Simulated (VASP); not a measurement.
# SrCd (Pm-3m) in VASP: notebook

SrCd is run at these levels: PBEsol; tasks: single point, relaxation of cell and atoms.

All numbers are computed with VASP 6.6.1; they aren't measurements. Logs are shortened: lines on timing, memory, paths and dates and some standing lists are left out, and cuts for length are marked.

**1. The cell of the first run**

It takes space group Pm-3m (No. 221, cubic). Conventional cell: a = 3.980 Å, b = 3.980 Å, c = 3.980 Å, α = 90.00°, β = 90.00°, γ = 90.00°. Sr (site symmetry m-3m) has 8 Cd at 3.45 Å and 6 Sr at 3.98 Å within 4.5 Å. Within 4.5 Å of Cd (site symmetry m-3m) lie 8 Sr at 3.45 Å and 6 Cd at 3.98 Å.

**2. Single point, PBEsol**

File INCAR:

```
SYSTEM = SrCd
ALGO = Normal
EDIFF = 1E-6
ENCUT = 520
GGA = PS
ISIF = 2
ISMEAR = -1
LASPH = .True.
LCHARG = .False.
LREAL = .False.
LWAVE = .False.
NBANDS = 18
NELM = 80
PREC = Accurate
SIGMA = 0.05
```

File KPOINTS:

```
k-points
0
Gamma
  10 10 10
  0 0 0
```

File POSCAR:

```
SrCd
1.0
    3.9799354645      0.0000000000      0.0000000000
    0.0000000000      3.9799354645      0.0000000000
    0.0000000000      0.0000000000      3.9799354645
Sr Cd
1 1
Direct
    0.5000000000      0.5000000000      0.5000000000
    0.0000000000      0.0000000000      0.0000000000
```

Potentials or basis: VASP PAW PBE potentials, release 64 (Sr_sv, Cd).

Command:

```sh
$ cat potpaw_PBE.64/Sr_sv/POTCAR potpaw_PBE.64/Cd/POTCAR > POTCAR
$ mpirun -np 1 vasp_std > vasp.out
```

OUTCAR:

```text
SYSTEM = SrCd
   EDIFF = 1E-6
   ENCUT = 520
   GGA = PS
   ISIF = 2
   ISMEAR = -1
   LASPH = .True.
   LREAL = .False.
   NELM = 80
   PREC = Accurate

 ion  position               nearest neighbor table
   1  0.500  0.500  0.500-   2 3.45   2 3.45   2 3.45   2 3.45   2 3.45   2 3.45   2 3.45   2 3.45

   2  0.000  0.000  0.000-   1 3.45   1 3.45   1 3.45   1 3.45   1 3.45   1 3.45   1 3.45   1 3.45

  LATTYP: Found a simple cubic cell.
 ALAT       =     3.9799354645

  Lattice vectors:

 A1 = (   3.9799354645,   0.0000000000,   0.0000000000)
 A2 = (   0.0000000000,   3.9799354645,   0.0000000000)
 A3 = (   0.0000000000,   0.0000000000,   3.9799354645)

Analysis of symmetry for initial positions (statically):
=====================================================================
 Subroutine PRICEL returns:
 Original cell was already a primitive cell.

 Routine SETGRP: Setting up the symmetry group for a
 simple cubic supercell.

 Subroutine GETGRP returns: Found 48 space group operations
 (whereof 48 operations were pure point group operations)
 out of a pool of 48 trial point group operations.

The static configuration has the point symmetry O_h .

Analysis of symmetry for dynamics (positions and initial velocities):
=====================================================================
 Subroutine PRICEL returns:
 Original cell was already a primitive cell.

 Routine SETGRP: Setting up the symmetry group for a
 simple cubic supercell.

 Subroutine GETGRP returns: Found 48 space group operations
 (whereof 48 operations were pure point group operations)
 out of a pool of 48 trial point group operations.

The dynamic configuration has the point symmetry O_h .

 Subroutine INISYM returns: Found 48 space group operations
 (whereof 48 operations are pure point group operations),
 and found     1 'primitive' translations

----------------------------------------------------------------------------------------

                                     Primitive cell

  volume of cell :      63.0417

  direct lattice vectors                    reciprocal lattice vectors
     3.979935465  0.000000000  0.000000000     0.251260356  0.000000000  0.000000000
     0.000000000  3.979935465  0.000000000     0.000000000  0.251260356  0.000000000
     0.000000000  0.000000000  3.979935465     0.000000000  0.000000000  0.251260356

  length of vectors
     3.979935465  3.979935465  3.979935465     0.251260356  0.251260356  0.251260356

  position of ions in fractional coordinates (direct lattice)
     0.500000000  0.500000000  0.500000000
     0.000000000  0.000000000  0.000000000

  ion indices of the primitive-cell ions
   primitive index   ion index
                 1           1
                 2           2

----------------------------------------------------------------------------------------

 KPOINTS: k-points

Automatic generation of k-mesh.
 Grid dimensions read from file:
 generate k-points for:   10   10   10

 Generating k-lattice:

  Cartesian coordinates                     Fractional coordinates (reciprocal lattice)
     0.025126036  0.000000000  0.000000000     0.100000000  0.000000000  0.000000000
     0.000000000  0.025126036  0.000000000     0.000000000  0.100000000  0.000000000
     0.000000000  0.000000000  0.025126036     0.000000000  0.000000000  0.100000000

  Length of vectors
     0.025126036  0.025126036  0.025126036

  Shift w.r.t. Gamma in fractional coordinates (k-lattice)
     0.000000000  0.000000000  0.000000000

 Subroutine IBZKPT returns following result:
 ===========================================

 Found     56 irreducible k-points:

 Following reciprocal coordinates:
            Coordinates               Weight
  0.000000  0.000000  0.000000      1.000000
  0.100000  0.000000  0.000000      6.000000
  0.200000  0.000000  0.000000      6.000000
  0.300000  0.000000  0.000000      6.000000
  0.400000  0.000000  0.000000      6.000000
  0.500000  0.000000  0.000000      3.000000
[... 16 lines left out ...]
  0.200000  0.100000  0.100000     24.000000
  0.300000  0.100000  0.100000     24.000000
 [... further k-points ...]
   k-points           NKPTS =     56   k-points in BZ     NKDIM =     56   number of bands    NBANDS=     18
   number of dos      NEDOS =    301   number of ions     NIONS =      2
   total plane-waves  NPLWV =  27000
   dimension x,y,z NGX =    30 NGY =   30 NGZ =   30
   dimension x,y,z NGXF=    60 NGYF=   60 NGZF=   60
   ions per type =               1   1
   NGX,Y,Z   is equivalent  to a cutoff of  12.53, 12.53, 12.53 a.u.
   NGXF,Y,Z  is equivalent  to a cutoff of  25.06, 25.06, 25.06 a.u.
 SYSTEM =  SrCd
   PREC   = accura    normal or accurate (medium, high low for compatibility)
   ISTART =      0    job   : 0-new  1-cont  2-samecut
   ICHARG =      2    charge: 1-file 2-atom 10-const
   ISPIN  =      1    spin polarized calculation?
   LNONCOLLINEAR =      F non collinear calculations
   LSORBIT =      F    spin-orbit coupling
   LASPH  =      T    aspherical Exc in radial PAW
   ENCUT  =  520.0 eV  38.22 Ry    6.18 a.u.   7.40  7.40  7.40*2*pi/ulx,y,z
   NELM   =     80;   NELMIN=  2; NELMDL= -5     # of ELM steps
   EDIFF  = 0.1E-05   stopping-criterion for ELM
   LREAL  =      F    real-space projection
[... 7 lines left out ...]
   TEBEG  =    0.0;   TEEND  =   0.0 temperature during run
   PSTRESS=    0.0 pullay stress
   NELECT =      22.0000    total number of electrons
   NUPDOWN=      -1.0000    fix difference up-down
   EMIN   =  10.00;   EMAX   =-10.00  energy-range for DOS
   EFERMI =   0.00;   METHOD = LEGACY
   ISMEAR =    -1;   SIGMA  =   0.05  broadening in eV -4-tet -1-fermi 0-gaus
   EFERMI_NEDOS =   21; number of points for ismear=-14 and -15
   IALGO  =     38    algorithm
   IMIX   =      4    mixing-type and parameters
     AMIX     =   0.40;   BMIX     =  1.00
     AMIX_MAG =   1.60;   BMIX_MAG =  1.00
  volume/ion in A,a.u.               =      31.52       212.71
  Fermi-wavevector in a.u.,A,eV,Ry     =   1.152585  2.178070 18.074695  1.328453
  Thomas-Fermi vector in A             =   2.289235
   LORBIT       =      0    0 simple, 1 ext, 2 COOP (PROOUT), +10 PAW based schemes
   GGA     = PS    functional components
   LHFCALC =     F    Hartree Fock is set to
   AEXX    =    0.0000 exact exchange contribution
   IVDW    =     0    specifies the selected vdW correction
   LEPSILON=     F    determine dielectric tensor
   LRPA    =     F    only Hartree local field effects (RPA)
 non-spin polarized calculation
  energy-cutoff  :      520.00
  volume of cell :       63.04
 maximum number of plane-waves:      1743
 NGX is ok and might be reduce to    30
   NGX = 15   NGY = 15   NGZ = 15

 number of electron      22.0000006 magnetization

 Free energy of the ion-electron system (eV)
  ---------------------------------------------------
  ext. energy  EPLUGINS =         0.00000000
  ---------------------------------------------------
  free energy    TOTEN  =        -3.69017256 eV

  energy without entropy =       -3.67990433  energy(sigma->0) =       -3.68503845

 E-fermi :   2.2188     XC(G=0):  -9.3596

 val. band max:        2.2162043420   @ k =   0.5000   0.3000   0.3000
 cond. band min:       2.2312217565   @ k =   0.5000   0.5000   0.0000
 fundamental gap:      0.0150174145
 Fermi energy:         2.2187546396

 k-point     1 :       0.0000    0.0000    0.0000
  band No.  band energies     occupation
      1     -33.4074      2.00000
      2     -15.3656      2.00000
      3     -15.3656      2.00000
      4     -15.3656      2.00000
      5      -6.4008      2.00000
      6      -6.4008      2.00000
[... 10 lines left out ...]
     17       7.5386      0.00000
     18       7.5386      0.00000

 k-point     2 :       0.1000    0.0000    0.0000
  band No.  band energies     occupation
      1     -33.4061      2.00000
      2     -15.3902      2.00000
      3     -15.3639      2.00000
      4     -15.3639      2.00000
      5      -6.3980      2.00000
      6      -6.3833      2.00000
[... 10 lines left out ...]
     17       7.9655      0.00000
     18       7.9655      0.00000

 k-point     3 :       0.2000    0.0000    0.0000
  band No.  band energies     occupation
      1     -33.4028      2.00000
      2     -15.4539      2.00000
      3     -15.3593      2.00000
      4     -15.3593      2.00000
      5      -6.3905      2.00000
      6      -6.3377      2.00000
[... 10 lines left out ...]
     17       8.7544      0.00000
     18       8.7544      0.00000

 k-point     4 :       0.3000    0.0000    0.0000
  band No.  band energies     occupation
      1     -33.3987      2.00000
      2     -15.5309      2.00000
      3     -15.3536      2.00000
      4     -15.3536      2.00000
      5      -6.3813      2.00000
      6      -6.2816      2.00000
[... 10 lines left out ...]
     17       9.6615      0.00000
     18       9.6615      0.00000

 k-point     5 :       0.4000    0.0000    0.0000
  band No.  band energies     occupation
      1     -33.3953      2.00000
      2     -15.5920      2.00000
      3     -15.3489      2.00000
      4     -15.3489      2.00000
      5      -6.3738      2.00000
      6      -6.2698      2.00000
[... 10 lines left out ...]
     17       9.6324      0.00000
     18      10.6629      0.00000

 k-point     6 :       0.5000    0.0000    0.0000
  band No.  band energies     occupation
      1     -33.3941      2.00000
      2     -15.6151      2.00000
      3     -15.3472      2.00000
      4     -15.3472      2.00000
      5      -6.3709      2.00000
      6      -6.2727      2.00000
[... 10 lines left out ...]
     17       9.4254      0.00000
     18      10.2292      0.00000

 k-point     7 :       0.1000    0.1000    0.0000
  band No.  band energies     occupation
      1     -33.4048      2.00000
      2     -15.3907      2.00000
      3     -15.3857      2.00000
      4     -15.3620      2.00000
      5      -6.3882      2.00000
      6      -6.3731      2.00000
[... 10 lines left out ...]
     17       7.8531      0.00000
     18       8.4093      0.00000

 k-point     8 :       0.2000    0.1000    0.0000
  band No.  band energies     occupation
      1     -33.4015      2.00000
      2     -15.4515      2.00000
      3     -15.3827      2.00000
      4     -15.3573      2.00000
      5      -6.3787      2.00000
      6      -6.3304      2.00000
[... 10 lines left out ...]
     17       8.2724      0.00000
     18       9.1266      0.00000
[... 229 lines left out ...]
     17       8.4533      0.00000
     18       9.2037      0.00000

 k-point    20 :       0.5000    0.4000    0.0000
  band No.  band energies     occupation
      1     -33.3826      2.00000
      2     -15.5749      2.00000
      3     -15.5499      2.00000
      4     -15.3240      2.00000
      5      -6.3926      2.00000
      6      -6.3135      2.00000
[... 10 lines left out ...]
     17       8.6847      0.00000
     18       9.0701      0.00000

 k-point    21 :       0.5000    0.5000    0.0000
  band No.  band energies     occupation
      1     -33.3814      2.00000
      2     -15.5707      2.00000
      3     -15.5707      2.00000
      4     -15.3216      2.00000
      5      -6.4043      2.00000
      6      -6.3115      2.00000
[... 10 lines left out ...]
     17       8.5783      0.00000
     18       8.7533      0.00000

 k-point    22 :       0.1000    0.1000    0.1000
  band No.  band energies     occupation
      1     -33.4036      2.00000
      2     -15.3908      2.00000
      3     -15.3839      2.00000
      4     -15.3839      2.00000
      5      -6.3708      2.00000
      6      -6.3708      2.00000
[... 10 lines left out ...]
     17       7.9291      0.00000
     18       8.1873      0.00000

 k-point    23 :       0.2000    0.1000    0.1000
  band No.  band energies     occupation
      1     -33.4003      2.00000
      2     -15.4490      2.00000
      3     -15.3821      2.00000
      4     -15.3791      2.00000
      5      -6.3647      2.00000
      6      -6.3254      2.00000
[... 10 lines left out ...]
     17       8.5882      0.00000
     18       8.8062      0.00000

 k-point    24 :       0.3000    0.1000    0.1000
  band No.  band energies     occupation
      1     -33.3962      2.00000
      2     -15.5244      2.00000
      3     -15.3750      2.00000
      4     -15.3731      2.00000
      5      -6.3572      2.00000
      6      -6.2798      2.00000
[... 10 lines left out ...]
     17       9.0367      0.00000
     18       9.7065      0.00000

 [... further k-points ...]
[... 5 lines left out ...]
  --------------------------------------------------------------------------------------
  -------------------------------------------------------------------------------------
  Total        0.0307246      0.0307246      0.0307246      0.0000000      0.0000000      0.0000000
  in kB        0.7808524      0.7808524      0.7808524      0.0000000      0.0000000      0.0000000
  external PRESSURE =       0.7808524 kB  Pullay stress =       0.0000000 kB

 VOLUME and BASIS-vectors are now :
 -----------------------------------------------------------------------------
  energy-cutoff  :      520.00
  volume of cell :       63.04
      direct lattice vectors                 reciprocal lattice vectors
     3.979935465  0.000000000  0.000000000     0.251260356  0.000000000  0.000000000
     0.000000000  3.979935465  0.000000000     0.000000000  0.251260356  0.000000000
     0.000000000  0.000000000  3.979935465     0.000000000  0.000000000  0.251260356

 POSITION                                       TOTAL-FORCE (eV/Angst)
 -----------------------------------------------------------------------------------
      1.98997      1.98997      1.98997         0.000000      0.000000      0.000000
      0.00000      0.00000      0.00000         0.000000      0.000000      0.000000
 -----------------------------------------------------------------------------------
    total drift:                                0.000000      0.000000     -0.000000

  FREE ENERGIE OF THE ION-ELECTRON SYSTEM (eV)
  ---------------------------------------------------
  free  energy   TOTEN  =        -3.6901725600 eV

  energy  without entropy=       -3.6799043349  energy(sigma->0) =       -3.68503845
```

Wall time 58 s (1 thread of Oxide Virtual Turin-like, shared host); peak memory 0.18 GiB.

What came out:

```
Free energy            : -3.6902 eV
Pressure               : 0.1 GPa
Band gap on the k mesh : zero (bands 11 and 12 overlap by 2.16 eV)
```

Levels at points of the mesh, in eV from the Fermi level:
| k point | band 7 | band 8 | band 9 | band 10 | band 11 | band 12 | band 13 | band 14 | band 15 | band 16 |
| --- | --- | --- | --- | --- | --- | --- | --- | --- | --- | --- |
| (0.00, 0.00, 0.00) | -8.46 | -8.46 | -8.46 | -5.87 | 1.35 | 1.35 | 4.09 | 4.09 | 4.09 | 5.32 |
| (0.50, 0.00, 0.00) | -8.49 | -8.45 | -8.44 | -3.60 | -2.45 | 1.74 | 2.28 | 2.28 | 5.37 | 6.29 |
| (0.50, 0.50, 0.00) | -8.53 | -8.53 | -8.33 | -3.15 | 0.01 | 0.01 | 1.14 | 3.92 | 3.92 | 6.36 |
| (0.50, 0.50, 0.50) | -8.54 | -8.32 | -8.32 | -0.81 | -0.81 | -0.81 | -0.71 | 4.72 | 4.72 | 4.72 |

Caveat: the PAW data sets were made with another functional, which shifts forces and pressure a little.

**3. Relaxation of cell and atoms, PBEsol**

This run uses another cell than the first one, of 32.07 Å³/atom.

File INCAR:

```
PREC = Accurate
ENCUT = 600
EDIFF = 1E-7
ISMEAR = -1
SIGMA = 0.05
LREAL = False
LASPH = True
NELM = 80
ALGO = Normal
ISIF = 3
LWAVE = False
LCHARG = False
GGA = PS
IBRION = 2
NSW = 70
EDIFFG = -0.005
```

File KPOINTS:

```
regular mesh
0
Gamma
  10 10 10
```

File POSCAR:

```
SrCd
1.0
    4.0030000000      0.0000000000      0.0000000000
    0.0000000000      4.0030000000      0.0000000000
    0.0000000000      0.0000000000      4.0030000000
Sr Cd
1 1
Direct
    0.5000000000      0.5000000000      0.5000000000
    0.0000000000      0.0000000000      0.0000000000
```

Potentials or basis: VASP PAW PBE potentials, release 64 (Sr_sv, Cd).

Command:

```sh
$ cat potpaw_PBE.64/Sr_sv/POTCAR potpaw_PBE.64/Cd/POTCAR > POTCAR
$ mpirun -np 1 vasp_std > vasp.out
```

Wall time 2.5 min (1 thread of Oxide Virtual Turin-like, shared host); peak memory 0.21 GiB.

It converged, with:

* Free energy: -3.6902 eV
* Relaxed volume: 31.57 Å³/atom
* Relaxed cell: a = 3.982 Å, b = 3.982 Å, c = 3.982 Å, α = 90.00°, β = 90.00°, γ = 90.00°
* Space group after relaxing (to 0.1 Å): Pm-3m (No. 221)
* Energy gained by relaxing: 0.7 meV/atom
* Ionic steps: 3
* Pressure after relaxing: 0.0 GPa
* Band gap on the k mesh: zero (bands 11 and 12 overlap by 2.15 eV)

Step by step:
| step | energy change (eV) | largest force (eV/Å) | pressure (GPa) | volume (Å³) |
| --- | --- | --- | --- | --- |
| 1 | 0.0000 | 0.0000 | -0.43 | 64.14 |
| 2 | -0.0013 | 0.0000 | -0.10 | 63.35 |
| 3 | -0.0014 | 0.0000 | -0.01 | 63.15 |

Final structure:
```yaml
crystal:
  lattice:
    - [3.98212, 0.00000, 0.00000]
    - [0.00000, 3.98212, 0.00000]
    - [0.00000, 0.00000, 3.98212]
  atoms:
    - { symbol: Sr, position: [0.50000, 0.50000, 0.50000] }
    - { symbol: Cd, position: [0.00000, 0.00000, 0.00000] }
```

Levels at points of the mesh, in eV from the Fermi level:
```
           k point  band 8  band 9  band 10  band 11  band 12  band 13  band 14  band 15
(0.00, 0.00, 0.00)   -8.46   -8.46    -5.87     1.35     1.35     4.09     4.09     4.09
(0.50, 0.00, 0.00)   -8.45   -8.44    -3.59    -2.45     1.74     2.28     2.28     5.36
(0.50, 0.50, 0.00)   -8.53   -8.32    -3.15     0.01     0.01     1.14     3.92     3.92
(0.50, 0.50, 0.50)   -8.32   -8.32    -0.81    -0.81    -0.81    -0.72     4.71     4.71
```

Caveat: the PAW data sets were made with another functional, which shifts forces and pressure a little.
